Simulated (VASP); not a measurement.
# EuGe2 (P-3m1) in VASP: a series of runs

The runs below take EuGe2 through single point, with LDA+U.

Everything below comes from runs of VASP 6.6.1. Logs are shortened: lines on timing, memory, paths and dates and some standing lists are left out, and cuts for length are marked.

## 1. The cell of the first run

It takes space group P-3m1 (No. 164, trigonal). Conventional cell: a = 4.358 Å, b = 4.358 Å, c = 4.291 Å, α = 90.00°, β = 90.00°, γ = 120.00°. Within 4.4 Å of Eu (site symmetry -3m) lie 12 Ge at 3.26 to 3.35 Å and 8 Eu at 4.29 to 4.36 Å. Ge (site symmetry 3m) has 3 Ge at 2.52 Å and 6 Eu at 3.26 to 3.35 Å within 3.4 Å.

## 2. Single point, LDA+U, collinear spin, ferromagnetic start

File INCAR:

```
SYSTEM = EuGe2
PREC     = Accurate       ! precision mode
ENCUT    = 520            ! plane-wave cutoff, eV
EDIFF    = 1E-6           ! SCF threshold, eV
ISMEAR   = 0              ! smearing method
SIGMA    = 0.05           ! smearing width, eV
LREAL    = .False.        ! projectors in reciprocal space
LASPH    = .True.         ! aspherical terms in the spheres
NELM     = 150            ! most SCF steps
ALGO     = Normal         ! electronic algorithm
ISIF     = 2              ! what is computed and relaxed
LWAVE    = .False.        ! write WAVECAR
LCHARG   = .False.        ! write CHGCAR
ISPIN    = 2              ! spin polarisation
MAGMOM   = 0.5 0 0        ! initial moments
LORBIT   = 11             ! projections on sites
LMAXMIX  = 6              ! l up to which the mixer works
LDAU     = .True.         ! DFT+U
LDAUTYPE = 2            
LDAUL    = 3 -1           ! shell
LDAUU    = 4 0            ! U, eV
LDAUJ    = 0 0          
LDAUPRINT= 1            
GGA      = CA             ! functional
NBANDS   = 34             ! bands
```

File KPOINTS:

```
Automatic mesh
0
Gamma
  4 4 3
  0 0 0
```

File POSCAR:

```
EuGe2
1.0
    4.3582520061      0.0000000000      0.0000000000
   -2.1791260030      3.7743569534      0.0000000000
    0.0000000000      0.0000000000      4.2906274501
Eu Ge
1 2
Direct
    0.0000000000      0.0000000000      0.0000000000
    0.6666666667      0.3333333333      0.5157329300
    0.3333333333      0.6666666667      0.4842670700
```

Potentials or basis: VASP PAW PBE potentials, release 64 (Eu, Ge_d).

The run is started by

```
cat potpaw_PBE.64/Eu/POTCAR potpaw_PBE.64/Ge_d/POTCAR > POTCAR
mpirun -np 1 vasp_std > vasp.out
```

OUTCAR:

```text
SYSTEM = EuGe2
   PREC = Accurate
   ENCUT = 520
   EDIFF = 1E-6
   ISMEAR = 0
   LREAL = .False.
   LASPH = .True.
   NELM = 150
   ISIF = 2
   ISPIN = 2
   LORBIT = 11
   GGA = CA

 ion  position               nearest neighbor table
   1  0.000  0.000  0.000-
   2  0.667  0.333  0.516-   3 2.52   3 2.52   3 2.52
   3  0.333  0.667  0.484-   2 2.52   2 2.52   2 2.52

  LATTYP: Found a hexagonal cell.
 ALAT       =     4.3582520061
 C/A-ratio  =     0.9844835599

  Lattice vectors:

 A1 = (   4.3582520061,   0.0000000000,   0.0000000000)
 A2 = (  -2.1791260030,   3.7743569534,   0.0000000000)
 A3 = (   0.0000000000,   0.0000000000,   4.2906274501)

Analysis of symmetry for initial positions (statically):
=====================================================================
 Subroutine PRICEL returns:
 Original cell was already a primitive cell.

 Routine SETGRP: Setting up the symmetry group for a
 hexagonal supercell.

 Subroutine GETGRP returns: Found 12 space group operations
 (whereof 12 operations were pure point group operations)
 out of a pool of 24 trial point group operations.

The static configuration has the point symmetry D_3d.

Analysis of symmetry for dynamics (positions and initial velocities):
=====================================================================
 Subroutine PRICEL returns:
 Original cell was already a primitive cell.

 Routine SETGRP: Setting up the symmetry group for a
 hexagonal supercell.

 Subroutine GETGRP returns: Found 12 space group operations
 (whereof 12 operations were pure point group operations)
 out of a pool of 24 trial point group operations.

The dynamic configuration has the point symmetry D_3d.

Analysis of structural, dynamic, and magnetic symmetry:
=====================================================================
 Subroutine PRICEL returns:
 Original cell was already a primitive cell.

 Routine SETGRP: Setting up the symmetry group for a
 hexagonal supercell.

 Subroutine GETGRP returns: Found 12 space group operations
 (whereof 12 operations were pure point group operations)
 out of a pool of 24 trial point group operations.

The overall configuration has the point symmetry D_3d.

 Subroutine INISYM returns: Found 12 space group operations
 (whereof 12 operations are pure point group operations),
 and found     1 'primitive' translations

----------------------------------------------------------------------------------------

                                     Primitive cell

  volume of cell :      70.5791

  direct lattice vectors                    reciprocal lattice vectors
     4.358252006  0.000000000  0.000000000     0.229449788  0.132472897  0.000000000
[... 113 lines left out ...]

atom =   1  type =  1  l = 3

 onsite density matrix

spin component  1

  0.9615  0.0000  0.0000 -0.0014 -0.0000 -0.0000 -0.0000
  0.0000  0.9499  0.0000 -0.0000 -0.0014 -0.0000 -0.0000
  0.0000  0.0000  0.9644 -0.0000  0.0000 -0.0014  0.0000
 -0.0014 -0.0000 -0.0000  0.9725  0.0000  0.0000 -0.0000
 -0.0000 -0.0014  0.0000  0.0000  0.9644 -0.0000  0.0000
 -0.0000 -0.0000 -0.0014  0.0000 -0.0000  0.9499 -0.0000
 -0.0000 -0.0000  0.0000 -0.0000  0.0000 -0.0000  0.9733

spin component  2

  0.0012 -0.0000  0.0000  0.0001 -0.0000  0.0000  0.0000
 -0.0000  0.0015  0.0000 -0.0000 -0.0000 -0.0000 -0.0000
  0.0000  0.0000  0.0009  0.0000  0.0000 -0.0000  0.0000
  0.0001 -0.0000  0.0000  0.0012 -0.0000  0.0000  0.0000
 -0.0000 -0.0000  0.0000 -0.0000  0.0009 -0.0000  0.0000
  0.0000 -0.0000 -0.0000  0.0000 -0.0000  0.0015 -0.0000
  0.0000 -0.0000  0.0000  0.0000  0.0000 -0.0000  0.0004

 occupancies and eigenvectors

  o =  0.0004  v =  0.0000  0.0000  0.0000  0.0000  0.0000  0.0000  0.0000  0.0000  0.0000  0.0000 -0.0000  0.0000  0.0000 -1.0000      0.0000  0.0000  0.0000  0.0000  0.0000  0.0000  0.0000  0.0000  0.0000  0.0000  0.0000  0.0000  0.0000  0.0000
  o =  0.0009  v =  0.0000  0.0000  0.0000  0.0000  0.0000  0.0000  0.0000  0.0000  0.0309 -0.5236 -0.0000  0.8512 -0.0190 -0.0000      0.0000  0.0000  0.0000  0.0000  0.0000  0.0000  0.0000  0.0000  0.0000  0.0000  0.0000  0.0000  0.0000  0.0000
  o =  0.0009  v =  0.0000  0.0000  0.0000  0.0000  0.0000  0.0000  0.0000  0.0000  0.0190  0.8512 -0.0000  0.5236  0.0309  0.0000      0.0000  0.0000  0.0000  0.0000  0.0000  0.0000  0.0000  0.0000  0.0000  0.0000  0.0000  0.0000  0.0000  0.0000
  o =  0.0011  v =  0.0000  0.0000  0.0000  0.0000  0.0000  0.0000  0.0000  0.8503 -0.0000  0.0000 -0.5264 -0.0000  0.0000  0.0000      0.0000  0.0000  0.0000  0.0000  0.0000  0.0000  0.0000  0.0000  0.0000  0.0000  0.0000  0.0000  0.0000  0.0000
  o =  0.0013  v =  0.0000  0.0000  0.0000  0.0000  0.0000  0.0000  0.0000  0.5264  0.0000  0.0000  0.8503 -0.0000 -0.0000  0.0000      0.0000  0.0000  0.0000  0.0000  0.0000  0.0000  0.0000  0.0000  0.0000  0.0000  0.0000  0.0000  0.0000  0.0000
  o =  0.0015  v =  0.0000  0.0000  0.0000  0.0000  0.0000  0.0000  0.0000  0.0000 -0.9640 -0.0096  0.0000  0.0350  0.2633  0.0000      0.0000  0.0000  0.0000  0.0000  0.0000  0.0000  0.0000  0.0000  0.0000  0.0000  0.0000  0.0000  0.0000  0.0000
  o =  0.0015  v =  0.0000  0.0000  0.0000  0.0000  0.0000  0.0000  0.0000  0.0000  0.2633 -0.0350  0.0000 -0.0096  0.9640 -0.0000      0.0000  0.0000  0.0000  0.0000  0.0000  0.0000  0.0000  0.0000  0.0000  0.0000  0.0000  0.0000  0.0000  0.0000
  o =  0.9498  v =  0.0000  0.8383 -0.0503  0.0000  0.0784 -0.5372  0.0000  0.0000  0.0000  0.0000  0.0000  0.0000  0.0000  0.0000      0.0000  0.0000  0.0000  0.0000  0.0000  0.0000  0.0000  0.0000  0.0000  0.0000  0.0000  0.0000  0.0000  0.0000
  o =  0.9498  v = -0.0000 -0.5372 -0.0784 -0.0000 -0.0503 -0.8383  0.0000  0.0000  0.0000  0.0000  0.0000  0.0000  0.0000  0.0000      0.0000  0.0000  0.0000  0.0000  0.0000  0.0000  0.0000  0.0000  0.0000  0.0000  0.0000  0.0000  0.0000  0.0000
  o =  0.9613  v =  0.9919 -0.0000 -0.0000  0.1271  0.0000  0.0000  0.0000  0.0000  0.0000  0.0000  0.0000  0.0000  0.0000  0.0000      0.0000  0.0000  0.0000  0.0000  0.0000  0.0000  0.0000  0.0000  0.0000  0.0000  0.0000  0.0000  0.0000  0.0000
  o =  0.9645  v =  0.0000  0.0784  0.5378  0.0000 -0.8379 -0.0503 -0.0000  0.0000  0.0000  0.0000  0.0000  0.0000  0.0000  0.0000      0.0000  0.0000  0.0000  0.0000  0.0000  0.0000  0.0000  0.0000  0.0000  0.0000  0.0000  0.0000  0.0000  0.0000
  o =  0.9645  v =  0.0000  0.0503 -0.8379  0.0000 -0.5378  0.0784  0.0000  0.0000  0.0000  0.0000  0.0000  0.0000  0.0000  0.0000      0.0000  0.0000  0.0000  0.0000  0.0000  0.0000  0.0000  0.0000  0.0000  0.0000  0.0000  0.0000  0.0000  0.0000
  o =  0.9727  v =  0.1271  0.0000  0.0000 -0.9919 -0.0000 -0.0000  0.0000  0.0000  0.0000  0.0000  0.0000  0.0000  0.0000  0.0000      0.0000  0.0000  0.0000  0.0000  0.0000  0.0000  0.0000  0.0000  0.0000  0.0000  0.0000  0.0000  0.0000  0.0000
  o =  0.9733  v =  0.0000  0.0000 -0.0000 -0.0000 -0.0000  0.0000 -1.0000  0.0000  0.0000  0.0000  0.0000  0.0000  0.0000  0.0000      0.0000  0.0000  0.0000  0.0000  0.0000  0.0000  0.0000  0.0000  0.0000  0.0000  0.0000  0.0000  0.0000  0.0000

 number of electron      44.9999988 magnetization       6.9983931

 Free energy of the ion-electron system (eV)
  ---------------------------------------------------
  ext. energy  EPLUGINS =         0.00000000
  ---------------------------------------------------
  free energy    TOTEN  =       -23.09498708 eV

  energy without entropy =      -23.09388183  energy(sigma->0) =      -23.09443445

 E-fermi :   4.2803     XC(G=0): -10.8240

 val. band max:        4.2649782424   @ k =   0.0000   0.0000   0.0000
 cond. band min:       4.6665229747   @ k =   0.0000   0.0000   0.0000
 fundamental gap:      0.4015447323
 Fermi energy:         4.2802768469

 spin component 1

 k-point     1 :       0.0000    0.0000    0.0000
  band No.  band energies     occupation
      1     -35.7400      1.00000
      2     -19.9660      1.00000
      3     -19.9660      1.00000
      4     -19.9309      1.00000
      5     -19.9058      1.00000
      6     -19.9058      1.00000
[... 322 lines left out ...]
     33      10.3717      0.00000
     34      11.1389      0.00000
 Fermi energy:         4.2802768469

 spin component 2

 k-point     1 :       0.0000    0.0000    0.0000
  band No.  band energies     occupation
      1     -32.9208      1.00000
      2     -19.9697      1.00000
      3     -19.9697      1.00000
      4     -19.9338      1.00000
      5     -19.9086      1.00000
      6     -19.9086      1.00000
[... 322 lines left out ...]
     33      11.9568      0.00000
     34      12.1965      0.00000

------------------------ aborting loop because EDIFF is reached ----------------------------------------

  FORCE on cell =-STRESS in cart. coord.  units (eV):
  Direction    XX          YY          ZZ          XY          YZ          ZX
  --------------------------------------------------------------------------------------
  -------------------------------------------------------------------------------------
  Total       -1.1154622     -1.1154622     -0.7563431     -0.0000000     -0.0000000     -0.0000000
  in kB      -25.3214932    -25.3214932    -17.1693292     -0.0000000     -0.0000000     -0.0000000
  external PRESSURE =     -22.6041052 kB  Pullay stress =       0.0000000 kB

 VOLUME and BASIS-vectors are now :
 -----------------------------------------------------------------------------
  energy-cutoff  :      520.00
  volume of cell :       70.58
      direct lattice vectors                 reciprocal lattice vectors
     4.358252006  0.000000000  0.000000000     0.229449788  0.132472897  0.000000000
    -2.179126003  3.774356953  0.000000000     0.000000000  0.264945794  0.000000000
     0.000000000  0.000000000  4.290627450     0.000000000  0.000000000  0.233066145

 POSITION                                       TOTAL-FORCE (eV/Angst)
 -----------------------------------------------------------------------------------
      0.00000      0.00000      0.00000        -0.000000      0.000000      0.000000
      2.17913      1.25812      2.21282        -0.000000     -0.000000     -0.114211
     -0.00000      2.51624      2.07781         0.000000     -0.000000      0.114211
 -----------------------------------------------------------------------------------
    total drift:                                0.000000     -0.000000     -0.000000

  FREE ENERGIE OF THE ION-ELECTRON SYSTEM (eV)
  ---------------------------------------------------
  free  energy   TOTEN  =       -23.0949870792 eV

  energy  without entropy=      -23.0938818280  energy(sigma->0) =      -23.09443445

 total charge

# of ion       s       p       d       f       tot
--------------------------------------------------
    1        2.026   5.700   0.323   6.737  14.786
    2        1.179   1.168  10.020   0.000  12.366
    3        1.179   1.168  10.020   0.000  12.366
--------------------------------------------------
tot          4.383   8.035  20.363   6.737  39.518

 magnetization (x)

# of ion       s       p       d       f       tot
--------------------------------------------------
    1       -0.009  -0.089   0.059   6.723   6.683
    2       -0.007  -0.008   0.003   0.000  -0.012
    3       -0.007  -0.008   0.003   0.000  -0.012
--------------------------------------------------
tot         -0.023  -0.106   0.065   6.723   6.659
```

Wall time 59 s (1 thread of Intel Xeon 6975P-C (Granite Rapids), shared host); peak memory 0.19 GiB.

Results:

* Free energy: -23.0950 eV
* Pressure: -2.3 GPa
* Largest force: 0.114 eV/Å
* Band gap on the k mesh: zero (filled and empty bands overlap)
* Net moment: 7.00 μB per cell
* Site moments: Eu +6.68; Ge -0.01 μB
* Valence electrons inside the program's atomic spheres: Eu 14.79; Ge 12.37

Forces in eV/Å, atoms in the order of the input:
```
Eu   0.000  0.000  0.000
Ge   0.000  0.000 -0.114
Ge   0.000  0.000  0.114
```

Levels at points of the mesh, in eV from the Fermi level:
Spin up:
| k point | band 24 | band 25 | band 26 | band 27 | band 28 | band 29 |
| --- | --- | --- | --- | --- | --- | --- |
| (0.00, 0.00, 0.00) | -0.58 | -0.48 | -0.28 | -0.02 | 2.54 | 2.54 |
| (0.50, 0.00, 0.00) | -0.57 | -0.54 | -0.47 | 1.81 | 2.60 | 3.03 |
Spin down:
```tsv
k point	band 15	band 16	band 17	band 18	band 19	band 20	band 21	band 22	band 23	band 24
(0.00, 0.00, 0.00)	-11.38	-2.96	-2.15	-2.15	-1.18	0.39	2.41	2.41	3.97	4.55
(0.50, 0.00, 0.00)	-9.29	-8.16	-2.79	-1.52	-1.05	1.52	3.07	3.69	4.33	4.63
```

Eigenvalues of the final occupation matrices:
```csv
site,spin,trace,eigenvalues
site 1 f,1,6.74,0.95 0.95 0.96 0.96 0.96 0.97 0.97
site 1 f,2,0.01,0.00 0.00 0.00 0.00 0.00 0.00 0.00
```

Caveat: the k points lie up to 0.49 Å⁻¹ apart, too coarse for converged energies and pressures of a metal; the PAW data sets were made with another functional, which shifts forces and pressure a little; spin-orbit coupling is left out, which moves the levels of the heavy elements.

(Part 1 of 2 ends here.)

The gap in the log of VASP goes by the Fermi energy; the results here count the filled bands.